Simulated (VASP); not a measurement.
## MgB2: energy above the fitted minimum against volume, fitted and tested on a withheld row

System: MgB2, 1 Mg and 2 B in the cell, space group P6/mmm. From the study “A VASP study of MgB2 (LDA): structure first, properties next”.

Method: Birch-Murnaghan fit, LDA; plane waves and PAW (VASP 6.6.1). Modes at Γ alone can't show that the crystal is stable at other wave vectors. No search among competing phases was made, and a listed structure need not be the one stable at ambient conditions. All values are for a static lattice at zero temperature.

Results; the value marked ? is withheld:

```tsv
volume (Å³/atom)	energy above the fitted minimum (eV/atom)
8.6002	0.01901
8.7832	0.00820
8.9662	?
9.1492	0.00000
9.3321	0.00183
9.5151	0.00716
9.6981	0.01568
```

**Question.** Fit the rows given and predict the energy above the fitted minimum at volume = 8.9662 Å³/atom.

**Law.** Energy against volume follows the Birch–Murnaghan form, which is a polynomial in the Eulerian strain: third order, a cubic in t = (V/9.1492)^(−2/3) − 1. In symbols, E = c0 + c1 t + c2 t² + c3 t³, with energy above the fitted minimum in eV/atom.

**Fit.** Least squares on 6 rows gives c0 = -4.4570e-7, c1 = 0.0018337, c2 = 10.7671 and c3 = -2.21887.

```tsv
volume (Å³/atom)	t	computed	fit	computed − fit
8.6002	0.042117	0.01901	0.019010	0.000000
8.7832	0.027591	0.00820	0.008200	0.000000
9.1492	0	0.00000	0.000000	0.000000
9.3321	-0.013109	0.00183	0.001831	-0.000001
9.5151	-0.025804	0.00716	0.007159	0.000001
9.6981	-0.038098	0.01568	0.015680	0.000000
```

The slope vanishes at t = -8.51e-5, so the minimum lies at V = 9.1492 × (1 + t)^(−3/2) = 9.15 Å³/atom. There B = V d²E/dV² = (4/9)(1 + t)² (d²E/dt²) / V = 168 GPa.

**Prediction.** At volume = 8.9662 Å³/atom, t = 0.013561, so the law predicts 0.001999 eV/atom. The computed value is 0.00200 eV/atom, within one unit of its last digit of the prediction. The row lies between fitted rows, so this is an interpolation. The miss is of the size of the rounding of the printed values.

Measured cost of this study's runs, whether or not they are used above (VASP, LDA, MgB2, 3 atoms, cutoff 420 eV), all on 2 MPI ranks of AMD EPYC 7R43 (Zen 3), shared host:

| run | k-mesh | runs | wall time |
| --- | --- | --- | --- |
| cell relaxation | 10×10×8 | 2 | 7.8 to 23 s each |
| SCF | 10×10×8 | 15 | 9 to 26 s each |
| SCF and bands | 10×10×8 | 1 | 18 s |
| SCF and DOS | 15×15×11 | 1 | 24 s |
| DFPT phonons | 15×15×11 | 1 | 5.4 min |

[Lines on the potential files, build, host, timing and source positions are cut from VASP's logs without a mark.]

[Logs are printed without paths, hosts, clocks, repeated set-up lines and the standing remarks that a program may print on its own settings, such as how far it seeks lower states.]

[Hosts, paths, dates, database ids (printed as entryN), source tags and the programs' standing remarks are cut or masked in the printed files.]

[A measured line is paired with the nearest computed mode of its activity, which favours agreement.]

[In band tables of VASP the shares of atoms and orbitals are scaled to a sum of 1 inside the atoms' spheres.]
